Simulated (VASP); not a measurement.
## La2Sb with and without spin-orbit coupling

Aim: run bands, DOS and a relaxation of La2Sb twice, without and with spin-orbit coupling. All runs use PBEsol. The start is a cell from a database of measured crystal structures.

Main program and level: VASP 6.6.1; PBEsol; plane waves and PAW (La, Sb), in the first sound run; inputs show where later runs differ.

### 1. Starting point

Symmetry: I4/mmm, No. 139, tetragonal system. Conventional cell: a = 4.629 Å, b = 4.629 Å, c = 18.098 Å, α = 90.00°, β = 90.00°, γ = 90.00°. La has 4 La at 3.27 Å and 4 Sb at 3.40 Å nearest. Nearest to La lie 5 Sb at 3.30 to 3.36 Å. Nearest to Sb lie 9 La at 3.30 to 3.40 Å. Farther neighbours are not listed.

### 2. Reference run

A single point writes out density, ELF and potential. PBEsol restores the gradient expansion of exchange and is tuned for the cells of solids.

INCAR

```
SYSTEM = La2Sb
PREC = Accurate
ENCUT = 400
EDIFF = 1E-06
NELM = 100
ISMEAR = -1
SIGMA = 0.05
LREAL = .FALSE.
ALGO = Normal
GGA = PS
NBANDS = 33
LASPH = .TRUE.
LORBIT = 11
LWAVE = .FALSE.
LCHARG = .TRUE.
ISIF = 2
LELF = .TRUE.
LVHAR = .TRUE.
```

POSCAR

```
La2Sb
1.0
    0.0000000000     -4.6290000000      0.0000000000
   -4.6290000000      0.0000000000      0.0000000000
    2.3145000000     -2.3145000000     -9.0490000000
La Sb
4 2
Direct
    0.5000000000      0.0000000000      0.0000000000
    0.0000000000      0.5000000000      0.0000000000
    0.3203000000      0.6797000000      0.3594000000
    0.6797000000      0.3203000000      0.6406000000
    0.1377000000      0.8623000000      0.7246000000
    0.8623000000      0.1377000000      0.2754000000
```

KPOINTS

```
Automatic mesh
0
Gamma
6 6 6
0 0 0
```

PAW data sets: La and Sb (PBE family, release 64).

Started as:

```sh
> mpirun -np 4 vasp_std
```

Output:

```text
[banner, memory and clock lines left out]
running    4 mpi-ranks, on    1 nodes
 distrk:  each k-point on    4 cores,    1 groups
 distr:  one band on    1 cores,    4 groups

 POSCAR found type information on POSCAR LaSb
 POSCAR found :  2 types and       6 ions
|                                                                             |
|               ----> ADVICE to this user running VASP <----                  |
|                                                                             |
|     You enforced a specific xc type in the INCAR file but a different       |
|     [... a line on the potential file left out ...]
|     I HOPE YOU KNOW WHAT YOU ARE DOING!                                     |
|                                                                             |

 LDA part: xc-table for (Slater+PW92), standard interpolation
|                                                                             |
|           W    W    AA    RRRRR   N    N  II  N    N   GGGG   !!!           |
|           W    W   A  A   R    R  NN   N  II  NN   N  G    G  !!!           |
|           W    W  A    A  R    R  N N  N  II  N N  N  G       !!!           |
|           W WW W  AAAAAA  RRRRR   N  N N  II  N  N N  G  GGG   !            |
|           WW  WW  A    A  R   R   N   NN  II  N   NN  G    G                |
|           W    W  A    A  R    R  N    N  II  N    N   GGGG   !!!           |
|                                                                             |
|     The number of bands has been changed from the values supplied in        |
|     The orbitals not found in the WAVECAR file will be initialized with     |
|     random numbers, which is usually adequate. For correlated               |
|     calculations, however, you should redo the groundstate calculation.     |
|     I found NBANDS = 33. Now, NBANDS = 36.                                  |
|                                                                             |

 POSCAR, INCAR and KPOINTS ok, starting setup
 FFT: planning ... GRIDC
 FFT: planning ... GRID_SOFT
 FFT: planning ... GRID
 WAVECAR not read
 entering main loop
       N       E                     dE             d eps       ncg     rms          rms(c)
DAV:   1     0.624666087998E+03    0.62467E+03   -0.15694E+04  2168   0.157E+03
DAV:   2     0.100266665482E+03   -0.52440E+03   -0.51121E+03  3336   0.377E+02
DAV:   3    -0.210533086357E+02   -0.12132E+03   -0.11952E+03  3656   0.241E+02
DAV:   4    -0.346756608778E+02   -0.13622E+02   -0.13359E+02  3976   0.889E+01
DAV:   5    -0.371266045892E+02   -0.24509E+01   -0.23947E+01  4304   0.370E+01    0.817E+00
DAV:   6    -0.367075241152E+02    0.41908E+00   -0.42201E+01  4224   0.273E+01    0.529E+00
DAV:   7    -0.360754508780E+02    0.63207E+00   -0.95984E+00  4252   0.206E+01    0.294E+00
DAV:   8    -0.361733684672E+02   -0.97918E-01   -0.25966E+00  4080   0.792E+00    0.148E+00
DAV:   9    -0.360748720660E+02    0.98496E-01   -0.10233E+00  4272   0.506E+00    0.439E-01
DAV:  10    -0.360768166167E+02   -0.19446E-02   -0.55913E-02  3816   0.151E+00    0.186E-01
DAV:  11    -0.360771416052E+02   -0.32499E-03   -0.88082E-03  4312   0.636E-01    0.869E-02
DAV:  12    -0.360772107130E+02   -0.69108E-04   -0.15365E-03  4296   0.282E-01    0.521E-02
DAV:  13    -0.360772478969E+02   -0.37184E-04   -0.48829E-04  4256   0.140E-01    0.332E-02
DAV:  14    -0.360772703805E+02   -0.22484E-04   -0.26000E-04  4056   0.789E-02    0.172E-02
DAV:  15    -0.360772733305E+02   -0.29500E-05   -0.72485E-05  3664   0.574E-02    0.115E-02
DAV:  16    -0.360772778804E+02   -0.45499E-05   -0.50949E-05  3880   0.367E-02    0.267E-03
DAV:  17    -0.360772782220E+02   -0.34165E-06   -0.90175E-06  3312   0.235E-02
   1 F= -.36077278E+02 E0= -.36042649E+02  d E =-.692593E-01
```

Wall time 39 s (4 MPI ranks of Intel Xeon Platinum 8559C (Emerald Rapids), shared host); peak memory 0.78 GiB; 2.5 min of CPU time.

Lines that name or quote the potential files are left out of all logs, and their timing lines are given in words.

From OUTCAR (step 2):

```text
ion  position               nearest neighbor table
   1  0.500  0.000  0.000-   2 3.27   2 3.27   2 3.27   2 3.27   6 3.40   5 3.40   6 3.40   5 3.40

  LATTYP: Found a body centered tetragonal cell.
 ALAT       =     4.6290000000
 C/A-ratio  =     3.9096997192

 Subroutine GETGRP returns: Found 16 space group operations
 (whereof 16 operations were pure point group operations)

The static configuration has the point symmetry D_4h.

 Found     30 irreducible k-points:

   k-points           NKPTS =     30   k-points in BZ     NKDIM =     30   number of bands    NBANDS=     36

   dimension x,y,z NGX =    30 NGY =   30 NGZ =   64
   dimension x,y,z NGXF=    60 NGYF=   60 NGZF=  128

   ENCUT  =  400.0 eV  29.40 Ry    5.42 a.u.   7.55  7.55 15.69*2*pi/ulx,y,z

   NELECT =      54.0000    total number of electrons

 k-points in reciprocal lattice and weights: Automatic mesh
   0.00000000  0.00000000  0.00000000       0.005
   0.16666667  0.00000000  0.00000000       0.037
   0.33333333  0.00000000  0.00000000       0.037
   0.50000000  0.00000000  0.00000000       0.019
   0.16666667  0.16666667  0.00000000       0.019
   0.33333333  0.16666667  0.00000000       0.074
   0.50000000  0.16666667 -0.00000000       0.074
  -0.33333333  0.16666667 -0.00000000       0.074
  -0.16666667  0.16666667  0.00000000       0.037
[...]
-0.16666667  0.16666667  0.33333333       0.019
   0.00000000  0.00000000  0.50000000       0.005

 average (electrostatic) potential at core
       1 -95.6059       2 -95.6059       3 -96.2007       4 -96.2007       5 -83.5607
       6 -83.5607

 E-fermi :   8.1852

 k-point     1 :       0.0000    0.0000    0.0000
  band No.  band energies     occupation
    ...
     25       7.0889      2.00000
     26       7.2961      2.00000
     27       7.5022      2.00000
     28       7.8631      1.99682
     29       8.1574      1.27119
     30       8.7823      0.00001
     31       8.7823      0.00001
     32       9.4951      0.00000
     33       9.7152      0.00000
     34       9.7288      0.00000
    ...

 k-point     2 :       0.1667    0.0000    0.0000
  band No.  band energies     occupation
    ...
     24       6.6067      2.00000
     25       6.7949      2.00000
     26       7.6809      1.99992
     27       7.7069      1.99986
     28       7.9713      1.97267
     29       8.4732      0.00628
     30       8.6458      0.00020
     31       8.8455      0.00000
     32       9.4282      0.00000
     33       9.7174      0.00000
    ...

 k-point     3 :       0.3333    0.0000    0.0000
  band No.  band energies     occupation
    ...
     22       6.0060      2.00000
     23       6.1665      2.00000
     24       6.4304      2.00000
     25       7.3154      2.00000
     26       8.0374      1.90115
     27       8.2434      0.47619
     28       8.4020      0.02584
     29       8.6466      0.00020
     30       9.0619      0.00000
     31       9.1286      0.00000
    ...

  Total       -2.0842242     -2.0842242     -1.6447089      0.0000000      0.0000000      0.0000000
  in kB      -17.2218609    -17.2218609    -13.5901635      0.0000000      0.0000000      0.0000000
  external PRESSURE =     -16.0112951 kB  Pullay stress =       0.0000000 kB

  energy-cutoff  :      400.00
  volume of cell :      193.90
      direct lattice vectors                 reciprocal lattice vectors
     0.000000000 -4.629000000  0.000000000     0.000000000 -0.216029380  0.055254724
    -4.629000000  0.000000000  0.000000000    -0.216029380  0.000000000 -0.055254724
     2.314500000 -2.314500000 -9.049000000     0.000000000  0.000000000 -0.110509449

 POSITION                                       TOTAL-FORCE (eV/Angst)
 -----------------------------------------------------------------------------------
      0.00000     -2.31450      0.00000         0.000000     -0.000000      0.000000
     -2.31450      0.00000      0.00000        -0.000000      0.000000      0.000000
     -2.31450     -2.31450     -3.25221         0.000000     -0.000000      0.071794
     -0.00000     -4.62900     -5.79679        -0.000000      0.000000     -0.071794
     -2.31450     -2.31450     -6.55691         0.000000     -0.000000     -0.057758
     -0.00000     -4.62900     -2.49209        -0.000000      0.000000      0.057758
 -----------------------------------------------------------------------------------
    total drift:                                0.000000     -0.000000     -0.000000

  FREE ENERGIE OF THE ION-ELECTRON SYSTEM (eV)
  ---------------------------------------------------
  free  energy   TOTEN  =       -36.0772782220 eV

  energy  without entropy=      -36.0080189159  energy(sigma->0) =      -36.04264857

 total charge
# of ion       s       p       d       f       tot
--------------------------------------------------
    1        2.056   5.550   0.977   0.132   8.716
    2        2.056   5.550   0.977   0.132   8.716
    3        2.030   5.621   0.735   0.085   8.471
    4        2.030   5.621   0.735   0.085   8.471
    5        1.113   1.378   0.021   0.000   2.512
    6        1.113   1.378   0.021   0.000   2.512
--------------------------------------------------
tot         10.398  25.099   3.468   0.435  39.399

[... 3 further parts left out ...]
```

The k-mesh is coarse for a metal. The PAW data sets were made with PBE, which is usual practice but a small mismatch for other functionals.

Numbers from this step:

* SCF cycles: 17
* electrons: 54
* bands: 36
* irreducible k-points: 30
* symmetry operations: 16
* free energy (TOTEN): -36.08 eV
* energy at zero smearing: -36.04 eV
* Fermi energy: 8.185 eV
* pressure: -1.601 GPa
* metallic: yes

Force by atom:

| atom | x (eV/Å) | y (eV/Å) | z (eV/Å) | size |
| --- | --- | --- | --- | --- |
| La1 | 0.0000 | 0.0000 | 0.0000 | 0.0000 |
| La2 | 0.0000 | 0.0000 | 0.0000 | 0.0000 |
| La3 | 0.0000 | 0.0000 | 0.0718 | 0.0718 |
| La4 | 0.0000 | 0.0000 | -0.0718 | 0.0718 |
| Sb5 | 0.0000 | 0.0000 | -0.0578 | 0.0578 |
| Sb6 | 0.0000 | 0.0000 | 0.0578 | 0.0578 |

Valence density in the ac plane of the conventional cell at fractional y = 0.000, with atoms of La and Sb within 0.2 Å of it. It is the smooth field of the valence electrons, not physical close to the nuclei.

Ten even steps from '_' (-0.2 e/Å³) to '@' (1.7 e/Å³), each cell a mean:
```
......::++%%%%##%%##--::....
::::::::::::------::::::::::
..::--::::..........::::::::
__..--::::..........::--::..
--::::::..............::::::
::::....................::::
##**==::..............--++##
--%%%%==::..........::**@@**
%%##++::............::--**%%
::::......................::
........::--++++==--::......
......::++@@##**@@%%==::....
......::++%%%%##%%##--::....
........::::------::........
--::::..................::--
%%%%**--............::==%%%%
++@@%%==............::**@@**
**++--::..............::==++
::::....................::::
::--::::............::::--::
__..--::::..........::--::__
::::--::::..........::::--::
::::::::::--++++==--::::::::
......::++@@##**@@%%==::....
```
Columns run along a (4.6 Å), rows up along c (18.1 Å), edges of the conventional cell, whose origin can differ from the input's. Atoms in or near the plane, at fractional coordinates: La at (0.50, 0.50), La at (0.50, 0.00), La at (0.00, 0.32), La at (0.00, 0.68), Sb at (0.00, 0.14), Sb at (0.00, 0.86).

Electrostatic potential energy in the ac plane of the conventional cell at fractional y = 0.000, with atoms of La and Sb within 0.2 Å of it. With pseudopotentials it is smooth inside the atoms' cores, unlike the true potential.

Ten even steps from '_' (-100 eV) to '@' (3 eV), each cell a mean:
```
@@@@@@@@##==::..::**%%@@@@@@
@@@@@@@@@@@@%%%%%%@@@@@@@@@@
::==##@@@@@@@@@@@@@@@@%%++--
__::++%%@@@@@@@@@@@@@@##--..
##%%@@@@@@@@@@@@@@@@@@@@%%##
@@@@@@@@@@@@@@@@@@@@@@@@@@@@
++**%%@@@@@@@@@@@@@@@@%%##++
____==%%@@@@@@@@@@@@%%**::__
--++##%%@@@@@@@@@@@@@@%%**==
@@@@@@@@@@@@@@@@@@@@@@@@@@@@
@@@@@@@@@@%%####%%%%@@@@@@@@
@@@@@@@@##--____..++%%@@@@@@
@@@@@@@@##==::..::**%%@@@@@@
@@@@@@@@@@@@%%%%%%@@@@@@@@@@
%%@@@@@@@@@@@@@@@@@@@@@@@@%%
::--**%%@@@@@@@@@@@@@@##++::
__..++%%@@@@@@@@@@@@%%##::__
**##%%@@@@@@@@@@@@@@@@@@%%##
@@@@@@@@@@@@@@@@@@@@@@@@@@@@
++**%%@@@@@@@@@@@@@@@@@@##**
__..++%%@@@@@@@@@@@@@@##--__
==++##@@@@@@@@@@@@@@@@%%**==
@@@@@@@@@@%%####%%%%@@@@@@@@
@@@@@@@@##--____..++%%@@@@@@
```
Columns run along a (4.6 Å; values clipped at the 3rd and 97th percentile), rows up along c (18.1 Å), edges of the conventional cell, whose origin can differ from the input's. Atoms in or near the plane, at fractional coordinates: La at (0.50, 0.50), La at (0.50, 0.00), La at (0.00, 0.32), La at (0.00, 0.68), Sb at (0.00, 0.14), Sb at (0.00, 0.86).

ELF in the ac plane of the conventional cell at fractional y = 0.000, with atoms of La and Sb within 0.2 Å of it. It is the smooth field of the valence electrons, not physical close to the nuclei.

Values, 24 rows by 14 columns, each cell a mean:
```
0.46 0.34 0.20 0.29 0.64 0.81 0.77 0.73 0.80 0.76 0.47 0.20 0.26 0.42
0.73 0.68 0.54 0.33 0.22 0.30 0.42 0.44 0.37 0.25 0.26 0.44 0.63 0.71
0.66 0.73 0.79 0.76 0.61 0.35 0.17 0.14 0.24 0.48 0.70 0.79 0.76 0.69
0.56 0.67 0.78 0.80 0.71 0.47 0.24 0.19 0.34 0.61 0.77 0.81 0.74 0.61
0.78 0.79 0.77 0.71 0.57 0.38 0.23 0.21 0.29 0.48 0.65 0.75 0.78 0.78
0.34 0.32 0.29 0.28 0.29 0.32 0.35 0.36 0.34 0.30 0.28 0.29 0.31 0.33
0.75 0.73 0.60 0.33 0.13 0.16 0.28 0.32 0.22 0.13 0.20 0.49 0.69 0.75
0.52 0.75 0.85 0.64 0.19 0.09 0.15 0.18 0.11 0.10 0.40 0.80 0.84 0.62
0.79 0.79 0.66 0.34 0.11 0.10 0.16 0.18 0.13 0.09 0.18 0.52 0.75 0.80
0.30 0.25 0.18 0.13 0.12 0.12 0.12 0.12 0.12 0.12 0.12 0.15 0.22 0.28
0.51 0.44 0.31 0.23 0.32 0.49 0.59 0.61 0.55 0.40 0.25 0.25 0.38 0.49
0.48 0.36 0.23 0.38 0.72 0.81 0.69 0.63 0.77 0.80 0.56 0.25 0.27 0.44
0.51 0.39 0.24 0.34 0.67 0.82 0.77 0.73 0.80 0.77 0.51 0.25 0.30 0.47
0.43 0.39 0.29 0.21 0.23 0.34 0.43 0.45 0.39 0.28 0.21 0.24 0.35 0.41
0.42 0.35 0.22 0.13 0.11 0.12 0.13 0.13 0.13 0.11 0.11 0.17 0.29 0.39
0.74 0.81 0.76 0.44 0.12 0.09 0.15 0.17 0.12 0.09 0.25 0.64 0.81 0.77
0.57 0.77 0.85 0.63 0.19 0.09 0.16 0.19 0.12 0.10 0.38 0.79 0.84 0.66
0.65 0.60 0.46 0.24 0.14 0.20 0.32 0.35 0.26 0.15 0.16 0.35 0.55 0.63
0.43 0.42 0.41 0.39 0.36 0.34 0.33 0.33 0.33 0.35 0.38 0.40 0.42 0.43
0.78 0.80 0.80 0.76 0.62 0.40 0.23 0.19 0.30 0.51 0.70 0.79 0.80 0.78
0.52 0.65 0.78 0.80 0.72 0.48 0.24 0.19 0.35 0.61 0.78 0.80 0.73 0.57
0.72 0.76 0.78 0.71 0.51 0.27 0.14 0.12 0.19 0.39 0.63 0.76 0.78 0.74
0.67 0.60 0.43 0.25 0.26 0.44 0.58 0.61 0.52 0.34 0.22 0.33 0.53 0.65
0.43 0.31 0.19 0.36 0.72 0.82 0.70 0.63 0.78 0.81 0.55 0.22 0.23 0.39
```
Columns run along a (4.6 Å), rows up along c (18.1 Å), edges of the conventional cell, whose origin can differ from the input's. Atoms in or near the plane, at fractional coordinates: La at (0.50, 0.50), La at (0.50, 0.00), La at (0.00, 0.32), La at (0.00, 0.68), Sb at (0.00, 0.14), Sb at (0.00, 0.86).

The pressure is -1.60 GPa and the largest force 0.072 eV/Å, so the cell is not at a minimum at these settings.

[end of part 1 of 6]

[Lines on the potential files, build, host, timing and source positions are cut from VASP's logs without a mark.]

[Logs are printed without paths, hosts, clocks, repeated set-up lines and the standing remarks that a program may print on its own settings, such as how far it seeks lower states.]

[Hosts, paths, dates, database ids (printed as entryN), source tags and the programs' standing remarks are cut or masked in the printed files.]

[A measured line is paired with the nearest computed mode of its activity, which favours agreement.]

[In band tables of VASP the shares of atoms and orbitals are scaled to a sum of 1 inside the atoms' spheres.]
